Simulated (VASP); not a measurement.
# TbBr (Pm-3m) in VASP: single point with PBE

Aim: the single point of TbBr with PBE.

Program: VASP 6.6.1. These are calculated values, not measurements. Logs are shortened: lines on timing, memory, paths and dates and some standing lists are left out, and cuts for length are marked.

## Step 1: The cell of the first run

Symmetry: Pm-3m, No. 221, cubic system. Conventional cell: a = 3.599 Å, b = 3.599 Å, c = 3.599 Å, α = 90.00°, β = 90.00°, γ = 90.00°. Within 4.1 Å of Tb (site symmetry m-3m) lie 8 Br at 3.12 Å and 6 Tb at 3.60 Å. Br (site symmetry m-3m) has 8 Tb at 3.12 Å and 6 Br at 3.60 Å within 4.1 Å.

The cell was generated, and may not be a known phase.

## Step 2: Single point, PBE

The input, INCAR:

```
SYSTEM = TbBr
PREC = Accurate
ENCUT = 600
EDIFF = 1E-6
ISMEAR = 0
SIGMA = 0.1
LREAL = .FALSE.
LASPH = .TRUE.
NELM = 200
ALGO = Normal
ISIF = 2
LWAVE = .FALSE.
LCHARG = .FALSE.
GGA = PE
NBANDS = 20
GGA_COMPAT = .FALSE.
LMAXMIX = 6
```

The input, KPOINTS:

```
regular mesh
0
G
  6 6 6
  0 0 0
```

The input, POSCAR:

```
TbBr
1.0
    3.5994827535      0.0000000000      0.0000000000
    0.0000000000      3.5994827535      0.0000000000
    0.0000000000      0.0000000000      3.5994827535
Tb Br
1 1
Direct
    0.5000000000      0.5000000000      0.5000000000
    0.0000000000      0.0000000000      0.0000000000
```

Potentials or basis: VASP PAW PBE potentials, release 64 (Tb, Br).

Command:

```
cat potpaw_PBE.64/Tb/POTCAR potpaw_PBE.64/Br/POTCAR > POTCAR
mpirun -np 1 vasp_std > vasp.out
```

OUTCAR:

```text
SYSTEM = TbBr
   PREC = Accurate
   ENCUT = 600
   EDIFF = 1E-6
   ISMEAR = 0
   LREAL = .FALSE.
   LASPH = .TRUE.
   NELM = 200
   ISIF = 2
   GGA = PE

 ion  position               nearest neighbor table
   1  0.500  0.500  0.500-   2 3.12   2 3.12   2 3.12   2 3.12   2 3.12   2 3.12   2 3.12   2 3.12

   2  0.000  0.000  0.000-   1 3.12   1 3.12   1 3.12   1 3.12   1 3.12   1 3.12   1 3.12   1 3.12

  LATTYP: Found a simple cubic cell.
 ALAT       =     3.5994827535

  Lattice vectors:

 A1 = (   3.5994827535,   0.0000000000,   0.0000000000)
 A2 = (   0.0000000000,   3.5994827535,   0.0000000000)
 A3 = (   0.0000000000,   0.0000000000,   3.5994827535)

Analysis of symmetry for initial positions (statically):
=====================================================================
 Subroutine PRICEL returns:
 Original cell was already a primitive cell.

 Routine SETGRP: Setting up the symmetry group for a
 simple cubic supercell.

 Subroutine GETGRP returns: Found 48 space group operations
 (whereof 48 operations were pure point group operations)
 out of a pool of 48 trial point group operations.

The static configuration has the point symmetry O_h .

Analysis of symmetry for dynamics (positions and initial velocities):
=====================================================================
 Subroutine PRICEL returns:
 Original cell was already a primitive cell.

 Routine SETGRP: Setting up the symmetry group for a
 simple cubic supercell.

 Subroutine GETGRP returns: Found 48 space group operations
 (whereof 48 operations were pure point group operations)
 out of a pool of 48 trial point group operations.

The dynamic configuration has the point symmetry O_h .

 Subroutine INISYM returns: Found 48 space group operations
 (whereof 48 operations are pure point group operations),
 and found     1 'primitive' translations

----------------------------------------------------------------------------------------

                                     Primitive cell

  volume of cell :      46.6359

  direct lattice vectors                    reciprocal lattice vectors
     3.599482753  0.000000000  0.000000000     0.277817695  0.000000000  0.000000000
     0.000000000  3.599482753  0.000000000     0.000000000  0.277817695  0.000000000
     0.000000000  0.000000000  3.599482753     0.000000000  0.000000000  0.277817695

  length of vectors
     3.599482753  3.599482753  3.599482753     0.277817695  0.277817695  0.277817695

[... 73 lines left out ...]
   ENCUT  =  600.0 eV  44.10 Ry    6.64 a.u.   7.19  7.19  7.19*2*pi/ulx,y,z
   NELM   =    200;   NELMIN=  2; NELMDL= -5     # of ELM steps
   EDIFF  = 0.1E-05   stopping-criterion for ELM
   LREAL  =      F    real-space projection
   EDIFFG = 0.1E-04   stopping-criterion for IOM
   NSW    =      0    number of steps for IOM
   IBRION =     -1    ionic relax: 0-MD 1-quasi-New 2-CG
   NFREE  =      0    steps in history (QN), initial steepest desc. (CG)
   ISIF   =      2    stress and relaxation
   ISYM   =      2    0-nonsym 1-usesym 2-fastsym
   POTIM  = 0.5000    time-step for ionic-motion
   TEBEG  =    0.0;   TEEND  =   0.0 temperature during run
   PSTRESS=    0.0 pullay stress
   NELECT =      26.0000    total number of electrons
   NUPDOWN=      -1.0000    fix difference up-down
   EMIN   =  10.00;   EMAX   =-10.00  energy-range for DOS
   EFERMI =   0.00;   METHOD = LEGACY
   ISMEAR =     0;   SIGMA  =   0.10  broadening in eV -4-tet -1-fermi 0-gaus
   EFERMI_NEDOS =   21; number of points for ismear=-14 and -15
   IALGO  =     38    algorithm
   IMIX   =      4    mixing-type and parameters
     AMIX     =   0.40;   BMIX     =  1.00
     AMIX_MAG =   1.60;   BMIX_MAG =  1.00
  volume/ion in A,a.u.               =      23.32       157.36
  Fermi-wavevector in a.u.,A,eV,Ry     =   1.347388  2.546193 24.700739  1.815453
  Thomas-Fermi vector in A             =   2.475142
   LORBIT       =      0    0 simple, 1 ext, 2 COOP (PROOUT), +10 PAW based schemes
   GGA     = PE    functional components
   LHFCALC =     F    Hartree Fock is set to
   AEXX    =    0.0000 exact exchange contribution
   IVDW    =     0    specifies the selected vdW correction
   LEPSILON=     F    determine dielectric tensor
   LRPA    =     F    only Hartree local field effects (RPA)
 non-spin polarized calculation
 Gauss-broadening in eV      SIGMA  =   0.10
  energy-cutoff  :      600.00
  volume of cell :       46.64
 maximum number of plane-waves:      1596
 NGX is ok and might be reduce to    30
   NGX = 15   NGY = 15   NGZ = 15

 number of electron      26.0000002 magnetization

 Free energy of the ion-electron system (eV)
  ---------------------------------------------------
  ext. energy  EPLUGINS =         0.00000000
  ---------------------------------------------------
  free energy    TOTEN  =        -7.89358240 eV

  energy without entropy =       -7.65567634  energy(sigma->0) =       -7.77462937

 E-fermi :   6.1452     XC(G=0): -10.6973

 val. band max:        6.1448019098   @ k =   0.3333   0.3333   0.3333
 cond. band min:       6.1463466140   @ k =   0.3333   0.3333   0.3333
 fundamental gap:      0.0015447042
 Fermi energy:         6.1452169754

 k-point     1 :       0.0000    0.0000    0.0000
  band No.  band energies     occupation
      1     -37.8118      2.00000
      2     -14.9710      2.00000
      3     -14.9710      2.00000
      4     -14.9710      2.00000
      5     -12.3519      2.00000
      6       1.0337      2.00000
[... 449 lines left out ...]
     19      11.2816      0.00000
     20      11.2816      0.00000

------------------------ aborting loop because EDIFF is reached ----------------------------------------

  FORCE on cell =-STRESS in cart. coord.  units (eV):
  Direction    XX          YY          ZZ          XY          YZ          ZX
  --------------------------------------------------------------------------------------
  -------------------------------------------------------------------------------------
  Total        0.1178655      0.1178655      0.1178655     -0.0000000      0.0000000     -0.0000000
  in kB        4.0492734      4.0492734      4.0492734     -0.0000000      0.0000000     -0.0000000
  external PRESSURE =       4.0492734 kB  Pullay stress =       0.0000000 kB

 VOLUME and BASIS-vectors are now :
 -----------------------------------------------------------------------------
  energy-cutoff  :      600.00
  volume of cell :       46.64
      direct lattice vectors                 reciprocal lattice vectors
     3.599482753  0.000000000  0.000000000     0.277817695  0.000000000  0.000000000
     0.000000000  3.599482753  0.000000000     0.000000000  0.277817695  0.000000000
     0.000000000  0.000000000  3.599482753     0.000000000  0.000000000  0.277817695

 POSITION                                       TOTAL-FORCE (eV/Angst)
 -----------------------------------------------------------------------------------
      1.79974      1.79974      1.79974         0.000000      0.000000      0.000000
      0.00000      0.00000      0.00000         0.000000      0.000000      0.000000
 -----------------------------------------------------------------------------------
    total drift:                                0.000000      0.000000      0.000000

  FREE ENERGIE OF THE ION-ELECTRON SYSTEM (eV)
  ---------------------------------------------------
  free  energy   TOTEN  =        -7.8935824022 eV

  energy  without entropy=       -7.6556763445  energy(sigma->0) =       -7.77462937
```

stdout:

```text
POSCAR found type information on POSCAR TbBr
 POSCAR found :  2 types and       2 ions
 scaLAPACK will be used
 LDA part: xc-table for (Slater+PW92), standard interpolation
 POSCAR, INCAR and KPOINTS ok, starting setup
 FFT: planning ... GRIDC
 FFT: planning ... GRID_SOFT
 FFT: planning ... GRID
 WAVECAR not read
 entering main loop
```

Wall time 35 s (1 thread of Intel Xeon (Emerald Rapids), shared host); peak memory 0.19 GiB.

What came out:

| Quantity | Value |
| --- | --- |
| Free energy | -7.8936 eV |
| Pressure | 0.4 GPa |
| Band gap on the k mesh | zero (bands 13 and 14 overlap by 0.12 eV) |

Levels at points of the mesh, in eV from the Fermi level:
```
           k point  band 10  band 11  band 12  band 13  band 14  band 15  band 16  band 17
(0.00, 0.00, 0.00)    -1.28    -0.68    -0.09    -0.09    -0.09    -0.02     0.14     0.14
(0.50, 0.00, 0.00)    -0.12    -0.08    -0.08    -0.07     0.07     0.08     0.08     3.18
(0.50, 0.50, 0.00)    -0.10    -0.10     0.00     0.00     0.05     0.11     0.13     0.70
(0.50, 0.50, 0.50)    -0.06    -0.06    -0.02     0.03     0.03     0.03     3.38     3.38
```

Caveat: spin-orbit coupling is left out, which moves the levels of the heavy elements; the run has no spin polarisation; semilocal functionals describe open f shells poorly, which spoils levels, moments and volumes. Spin polarisation is off, so any magnetic state and its effect on volume and gap are missing.
